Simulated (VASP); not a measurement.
TlIO$_{3}$ (strained database structure): one PBE single-point calculation in two programs

```
CELL_PARAMETERS angstrom
3.12909 1.74425 2.62087
-3.12909 1.74425 2.62087
0.00000 -3.48850 2.62087
ATOMIC_POSITIONS crystal
Tl 0.00049 0.00049 0.00557
I 0.50069 0.50069 0.50145
O 0.90911 0.46587 0.45602
O 0.46587 0.90911 0.45602
O 0.46154 0.46154 0.91865
```

Datasets and cutoffs are each program's own. VASP's cell holds 38 valence electrons and the unnamed code's 48. The unnamed code's stress includes a Pulay correction; VASP's doesn't.

Cutoffs: 520 eV in VASP, 420 eV in the unnamed code. k meshes: 6×6×6 and 6×6×6.

|  | VASP | unnamed code |
| --- | --- | --- |
| gap between bands v and c | 2.40 eV | 2.42 eV |
| least direct gap | 2.40 eV | 2.42 eV |
| pressure | 6.3 GPa | 6.7 GPa |
| largest force | 0.81 eV/Å | 0.81 eV/Å |

Band v is the last that the valence electrons fill when counted band by band, and c is the next. Levels in eV from the top of v, the unnamed code:

```tsv
point	v−1	v	c	c+1
Γ	-1.64	-1.36	6.69	6.84
T	-0.81	0.00	2.42	2.46
H_2	-0.81	0.00	2.42	2.48
H_0	-0.81	0.00	2.43	2.47
L	-1.37	-0.23	3.95	4.24
S_0	-0.84	-0.28	3.27	3.91
S_2	-0.85	-0.26	3.19	3.86
F	-0.86	-0.25	3.19	3.86
```

VASP:

```json
{"point": "Γ", "v−1": "-1.64", "v": "-1.35", "c": "6.66", "c+1": "6.80"}
{"point": "T", "v−1": "-0.81", "v": "0.00", "c": "2.40", "c+1": "2.44"}
{"point": "H_2", "v−1": "-0.81", "v": "0.00", "c": "2.40", "c+1": "2.45"}
{"point": "H_0", "v−1": "-0.81", "v": "0.00", "c": "2.41", "c+1": "2.45"}
{"point": "L", "v−1": "-1.37", "v": "-0.23", "c": "3.95", "c+1": "4.21"}
{"point": "S_0", "v−1": "-0.85", "v": "-0.29", "c": "3.25", "c+1": "3.88"}
{"point": "S_2", "v−1": "-0.85", "v": "-0.26", "c": "3.17", "c+1": "3.84"}
{"point": "F", "v−1": "-0.86", "v": "-0.26", "c": "3.16", "c+1": "3.84"}
```

Forces (eV/Å), VASP:

```json
{"atom": "Tl", "Fx": "0.000", "Fy": "0.006", "Fz": "-0.033"}
{"atom": "I", "Fx": "0.000", "Fy": "0.001", "Fz": "-0.812"}
{"atom": "O", "Fx": "0.455", "Fy": "0.253", "Fz": "0.285"}
{"atom": "O", "Fx": "-0.455", "Fy": "0.253", "Fz": "0.285"}
{"atom": "O", "Fx": "0.000", "Fy": "-0.514", "Fz": "0.276"}
```

unnamed code:

```csv
atom,Fx,Fy,Fz
Tl,0.000,0.006,-0.034
I,0.000,0.000,-0.805
O,0.488,0.273,0.283
O,-0.488,0.273,0.283
O,0.000,-0.552,0.274
```

Run time: the PBE single point behind this (5 atoms in its input) took 2.8 min of wall time on one MPI rank of Intel Xeon Platinum 8488C. Command: `mpirun -np 1 vasp_std`. The host was shared with other jobs, which can slow a run.
